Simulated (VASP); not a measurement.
# TaTi3 (Pm-3m) in VASP: single point with r2SCAN

Aim: the single point of TaTi3 with r2SCAN.

All numbers are computed with VASP 6.6.1; they aren't measurements. Logs are shortened: lines on timing, memory, paths and dates and some standing lists are left out, and cuts for length are marked.

### Step 1. The cell of the first run

The structure is cubic, space group Pm-3m (No. 221). Conventional cell: a = 4.133 Å, b = 4.133 Å, c = 4.133 Å, α = 90.00°, β = 90.00°, γ = 90.00°. Ti (site symmetry 4/mmm) has 8 Ti at 2.92 Å and 4 Ta at 2.92 Å within 3.8 Å. Ta (site symmetry m-3m) has 12 Ti at 2.92 Å within 3.8 Å.

### Step 2. Single point, r2SCAN

Input file POSCAR:

```
TaTi3
1.0
    4.1330540000      0.0000000000      0.0000000000
    0.0000000000      4.1330540000      0.0000000000
    0.0000000000      0.0000000000      4.1330540000
Ti Ta
3 1
Direct
    0.0000000000      0.5000000000      0.5000000000
    0.5000000000      0.0000000000      0.5000000000
    0.5000000000      0.5000000000      0.0000000000
    0.0000000000      0.0000000000      0.0000000000
```

Input file INCAR.step1:

```
SYSTEM = TaTi3
ALGO = Normal
EDIFF = 1E-5
ENCUT = 550
GGA = PE
GGA_COMPAT = .FALSE.
ISMEAR = -1
LASPH = .TRUE.
LCHARG = .FALSE.
LREAL = .FALSE.
LWAVE = .TRUE.
NBANDS = 32
NELM = 120
PREC = Accurate
SIGMA = 0.05
```

Input file INCAR.step2:

```
SYSTEM = TaTi3
ALGO = Normal
EDIFF = 1E-6
ENCUT = 550
GGA_COMPAT = .FALSE.
ISIF = 2
ISMEAR = -1
ISTART = 1
LASPH = .TRUE.
LCHARG = .FALSE.
LMIXTAU = .TRUE.
LREAL = .FALSE.
LWAVE = .FALSE.
METAGGA = R2SCAN
NBANDS = 32
NELM = 120
PREC = Accurate
SIGMA = 0.05
```

Input file KPOINTS:

```
k-points
0
G
  6 6 6
  0 0 0
```

Potentials or basis: VASP PAW PBE potentials, release 64 (Ti_sv, Ta_pv).

Launch:

```console
cat potpaw_PBE.64/Ti_sv/POTCAR potpaw_PBE.64/Ta_pv/POTCAR > POTCAR
cp INCAR.step1 INCAR
mpirun -np 1 vasp_std > vasp.out
cp INCAR.step2 INCAR
mpirun -np 1 vasp_std > vasp.out
```

OUTCAR:

```text
SYSTEM = TaTi3
   EDIFF = 1E-6
   ENCUT = 550
   ISIF = 2
   ISMEAR = -1
   ISTART = 1
   LASPH = .TRUE.
   LREAL = .FALSE.
   METAGGA = R2SCAN
   NELM = 120
   PREC = Accurate

 ion  position               nearest neighbor table
   1  0.000  0.500  0.500-   4 2.92   4 2.92   4 2.92   4 2.92
   2  0.500  0.000  0.500-   4 2.92   4 2.92   4 2.92   4 2.92
   3  0.500  0.500  0.000-   4 2.92   4 2.92   4 2.92   4 2.92
   4  0.000  0.000  0.000-   1 2.92   2 2.92   3 2.92   1 2.92   2 2.92   1 2.92   3 2.92   1 2.92
                             2 2.92   3 2.92   2 2.92   3 2.92

  LATTYP: Found a simple cubic cell.
 ALAT       =     4.1330540000

  Lattice vectors:

 A1 = (   4.1330540000,   0.0000000000,   0.0000000000)
 A2 = (   0.0000000000,   4.1330540000,   0.0000000000)
 A3 = (   0.0000000000,   0.0000000000,   4.1330540000)

Analysis of symmetry for initial positions (statically):
=====================================================================
 Subroutine PRICEL returns:
 Original cell was already a primitive cell.

 Routine SETGRP: Setting up the symmetry group for a
 simple cubic supercell.

 Subroutine GETGRP returns: Found 48 space group operations
 (whereof 48 operations were pure point group operations)
 out of a pool of 48 trial point group operations.

The static configuration has the point symmetry O_h .

Analysis of symmetry for dynamics (positions and initial velocities):
=====================================================================
 Subroutine PRICEL returns:
 Original cell was already a primitive cell.

 Routine SETGRP: Setting up the symmetry group for a
 simple cubic supercell.

 Subroutine GETGRP returns: Found 48 space group operations
 (whereof 48 operations were pure point group operations)
 out of a pool of 48 trial point group operations.

The dynamic configuration has the point symmetry O_h .

 Subroutine INISYM returns: Found 48 space group operations
 (whereof 48 operations are pure point group operations),
 and found     1 'primitive' translations

----------------------------------------------------------------------------------------

                                     Primitive cell

  volume of cell :      70.6014

  direct lattice vectors                    reciprocal lattice vectors
     4.133054000  0.000000000  0.000000000     0.241951835  0.000000000  0.000000000
     0.000000000  4.133054000  0.000000000     0.000000000  0.241951835  0.000000000
     0.000000000  0.000000000  4.133054000     0.000000000  0.000000000  0.241951835

  length of vectors
     4.133054000  4.133054000  4.133054000     0.241951835  0.241951835  0.241951835

  position of ions in fractional coordinates (direct lattice)
     0.000000000  0.500000000  0.500000000
     0.500000000  0.000000000  0.500000000
     0.500000000  0.500000000  0.000000000
     0.000000000  0.000000000  0.000000000

  ion indices of the primitive-cell ions
   primitive index   ion index
                 1           1
                 2           2
                 3           3
                 4           4

----------------------------------------------------------------------------------------

 KPOINTS: k-points

Automatic generation of k-mesh.
 Grid dimensions read from file:
 generate k-points for:    6    6    6

 Generating k-lattice:

  Cartesian coordinates                     Fractional coordinates (reciprocal lattice)
     0.040325306  0.000000000  0.000000000     0.166666667  0.000000000  0.000000000
     0.000000000  0.040325306  0.000000000     0.000000000  0.166666667  0.000000000
     0.000000000  0.000000000  0.040325306     0.000000000  0.000000000  0.166666667

  Length of vectors
     0.040325306  0.040325306  0.040325306

  Shift w.r.t. Gamma in fractional coordinates (k-lattice)
     0.000000000  0.000000000  0.000000000

 Subroutine IBZKPT returns following result:
 ===========================================

 Found     20 irreducible k-points:

 Following reciprocal coordinates:
            Coordinates               Weight
  0.000000  0.000000  0.000000      1.000000
  0.166667  0.000000  0.000000      6.000000
  0.333333  0.000000  0.000000      6.000000
  0.500000  0.000000  0.000000      3.000000
  0.166667  0.166667  0.000000     12.000000
  0.333333  0.166667  0.000000     24.000000
[... 12 lines left out ...]
  0.500000  0.500000  0.333333      6.000000
  0.500000  0.500000  0.500000      1.000000
   k-points           NKPTS =     20   k-points in BZ     NKDIM =     20   number of bands    NBANDS=     32
   number of dos      NEDOS =    301   number of ions     NIONS =      4
   total plane-waves  NPLWV =  32768
   dimension x,y,z NGX =    32 NGY =   32 NGZ =   32
   dimension x,y,z NGXF=    64 NGYF=   64 NGZF=   64
   ions per type =               3   1
   NGX,Y,Z   is equivalent  to a cutoff of  12.87, 12.87, 12.87 a.u.
   NGXF,Y,Z  is equivalent  to a cutoff of  25.74, 25.74, 25.74 a.u.
 SYSTEM =  TaTi3
   PREC   = accura    normal or accurate (medium, high low for compatibility)
   ISTART =      1    job   : 0-new  1-cont  2-samecut
   ICHARG =      0    charge: 1-file 2-atom 10-const
   ISPIN  =      1    spin polarized calculation?
   LNONCOLLINEAR =      F non collinear calculations
   LSORBIT =      F    spin-orbit coupling
   LASPH  =      T    aspherical Exc in radial PAW
   ENCUT  =  550.0 eV  40.42 Ry    6.36 a.u.   7.90  7.90  7.90*2*pi/ulx,y,z
   NELM   =    120;   NELMIN=  2; NELMDL=  0     # of ELM steps
   EDIFF  = 0.1E-05   stopping-criterion for ELM
   LREAL  =      F    real-space projection
[... 7 lines left out ...]
   TEBEG  =    0.0;   TEEND  =   0.0 temperature during run
   PSTRESS=    0.0 pullay stress
   NELECT =      47.0000    total number of electrons
   NUPDOWN=      -1.0000    fix difference up-down
   EMIN   =  10.00;   EMAX   =-10.00  energy-range for DOS
   EFERMI =   0.00;   METHOD = LEGACY
   ISMEAR =    -1;   SIGMA  =   0.05  broadening in eV -4-tet -1-fermi 0-gaus
   EFERMI_NEDOS =   21; number of points for ismear=-14 and -15
   IALGO  =     38    algorithm
   IMIX   =      4    mixing-type and parameters
     AMIX     =   0.40;   BMIX     =  1.00
     AMIX_MAG =   1.60;   BMIX_MAG =  1.00
  volume/ion in A,a.u.               =      17.65       119.11
  Fermi-wavevector in a.u.,A,eV,Ry     =   1.429452  2.701273 27.801250  2.043334
  Thomas-Fermi vector in A             =   2.549404
   LORBIT       =      0    0 simple, 1 ext, 2 COOP (PROOUT), +10 PAW based schemes
   METAGGA = R2SCAN    functional components
   LHFCALC =     F    Hartree Fock is set to
   AEXX    =    0.0000 exact exchange contribution
   IVDW    =     0    specifies the selected vdW correction
   LEPSILON=     F    determine dielectric tensor
   LRPA    =     F    only Hartree local field effects (RPA)
 non-spin polarized calculation
  energy-cutoff  :      550.00
  volume of cell :       70.60
 maximum number of plane-waves:      2103
 NGX is ok and might be reduce to    32
   NGX = 15   NGY = 15   NGZ = 15

 number of electron      47.0000006 magnetization

 Free energy of the ion-electron system (eV)
  ---------------------------------------------------
  ext. energy  EPLUGINS =         0.00000000
  ---------------------------------------------------
  free energy    TOTEN  =       -87.06807492 eV

  energy without entropy =      -87.01881081  energy(sigma->0) =      -87.04344287

 E-fermi :   7.5462     XC(G=0): -12.7361

 val. band max:        7.5170555087   @ k =   0.5000   0.5000   0.0000
 cond. band min:       7.5724053112   @ k =   0.3333   0.3333   0.1667
 fundamental gap:      0.0553498024
 Fermi energy:         7.5462023992

 k-point     1 :       0.0000    0.0000    0.0000
  band No.  band energies     occupation
      1     -51.5514      2.00000
      2     -51.4317      2.00000
      3     -51.4317      2.00000
      4     -27.7237      2.00000
      5     -27.7237      2.00000
      6     -27.7237      2.00000
[... 24 lines left out ...]
     31      11.2991      0.00000
     32      11.4853      0.00000

 k-point     2 :       0.1667    0.0000    0.0000
  band No.  band energies     occupation
      1     -51.5444      2.00000
      2     -51.4387      2.00000
      3     -51.4316      2.00000
      4     -27.7100      2.00000
      5     -27.7100      2.00000
      6     -27.7041      2.00000
[... 24 lines left out ...]
     31      11.0313      0.00000
     32      11.5206      0.00000

 k-point     3 :       0.3333    0.0000    0.0000
  band No.  band energies     occupation
      1     -51.5263      2.00000
      2     -51.4569      2.00000
      3     -51.4314      2.00000
      4     -27.6812      2.00000
      5     -27.6812      2.00000
      6     -27.6625      2.00000
[... 24 lines left out ...]
     31      10.6273      0.00000
     32      10.6866      0.00000

 k-point     4 :       0.5000    0.0000    0.0000
  band No.  band energies     occupation
      1     -51.5118      2.00000
      2     -51.4715      2.00000
      3     -51.4313      2.00000
      4     -27.6660      2.00000
      5     -27.6660      2.00000
      6     -27.6403      2.00000
[... 24 lines left out ...]
     31       9.9030      0.00000
     32       9.9030      0.00000

 k-point     5 :       0.1667    0.1667    0.0000
  band No.  band energies     occupation
      1     -51.5377      2.00000
      2     -51.4416      2.00000
      3     -51.4353      2.00000
      4     -27.7162      2.00000
      5     -27.6969      2.00000
      6     -27.6777      2.00000
[... 444 lines left out ...]
     31       8.9829      0.00000
     32      11.0040      0.00000

 k-point    18 :       0.5000    0.3333    0.3333
  band No.  band energies     occupation
      1     -51.4810      2.00000
      2     -51.4709      2.00000
      3     -51.4609      2.00000
      4     -27.7593      2.00000
      5     -27.7510      2.00000
      6     -27.7177      2.00000
[... 24 lines left out ...]
     31       8.7749      0.00000
     32      11.1590      0.00000

 k-point    19 :       0.5000    0.5000    0.3333
  band No.  band energies     occupation
      1     -51.4708      2.00000
      2     -51.4708      2.00000
      3     -51.4708      2.00000
      4     -27.7697      2.00000
      5     -27.7697      2.00000
      6     -27.7527      2.00000
[... 24 lines left out ...]
     31       8.5258      0.00000
     32      11.0293      0.00000

 k-point    20 :       0.5000    0.5000    0.5000
  band No.  band energies     occupation
      1     -51.4707      2.00000
      2     -51.4707      2.00000
      3     -51.4707      2.00000
      4     -27.7895      2.00000
      5     -27.7895      2.00000
      6     -27.7895      2.00000
[... 24 lines left out ...]
     31       8.3722      0.00000
     32      11.2478      0.00000

------------------------ aborting loop because EDIFF is reached ----------------------------------------

  FORCE on cell =-STRESS in cart. coord.  units (eV):
  Direction    XX          YY          ZZ          XY          YZ          ZX
  --------------------------------------------------------------------------------------
  -------------------------------------------------------------------------------------
  Total       -0.2527706     -0.2527706     -0.2527706      0.0000000     -0.0000000      0.0000000
  in kB       -5.7361952     -5.7361952     -5.7361952      0.0000000     -0.0000000      0.0000000
  external PRESSURE =      -5.7361952 kB  Pullay stress =       0.0000000 kB

 VOLUME and BASIS-vectors are now :
 -----------------------------------------------------------------------------
  energy-cutoff  :      550.00
  volume of cell :       70.60
      direct lattice vectors                 reciprocal lattice vectors
     4.133054000  0.000000000  0.000000000     0.241951835  0.000000000  0.000000000
     0.000000000  4.133054000  0.000000000     0.000000000  0.241951835  0.000000000
     0.000000000  0.000000000  4.133054000     0.000000000  0.000000000  0.241951835

 POSITION                                       TOTAL-FORCE (eV/Angst)
 -----------------------------------------------------------------------------------
      0.00000      2.06653      2.06653         0.000000      0.000000      0.000000
      2.06653      0.00000      2.06653         0.000000      0.000000      0.000000
      2.06653      2.06653      0.00000         0.000000      0.000000      0.000000
      0.00000      0.00000      0.00000         0.000000      0.000000      0.000000
 -----------------------------------------------------------------------------------
    total drift:                                0.000000     -0.000000     -0.000000

  FREE ENERGIE OF THE ION-ELECTRON SYSTEM (eV)
  ---------------------------------------------------
  free  energy   TOTEN  =       -87.0680749206 eV

  energy  without entropy=      -87.0188108115  energy(sigma->0) =      -87.04344287
```

It took 3.2 min on 1 thread of Intel Xeon 8481C, shared host; peak memory 0.21 GiB.

Results:

* Free energy: -87.0681 eV
* Pressure: -0.6 GPa
* Band gap on the k mesh: zero (an odd number of electrons rules out a gap without spin polarisation)

Levels at points of the mesh, in eV from the Fermi level:
```tsv
k point	band 21	band 22	band 23	band 24	band 25	band 26
(0.00, 0.00, 0.00)	-2.28	-2.28	0.86	0.86	0.86	2.80
(0.50, 0.00, 0.00)	-0.93	-0.93	-0.63	-0.44	-0.44	1.20
(0.50, 0.50, 0.00)	-0.86	-0.52	-0.45	-0.34	-0.20	-0.03
(0.50, 0.50, 0.50)	0.49	0.49	0.49	0.63	0.63	0.79
```

Caveat: the PAW data sets were made with another functional, which shifts forces and pressure a little; spin-orbit coupling is left out, which moves the levels of the heavy elements.

The gap in the log of VASP goes by the Fermi energy; the results here count the filled bands.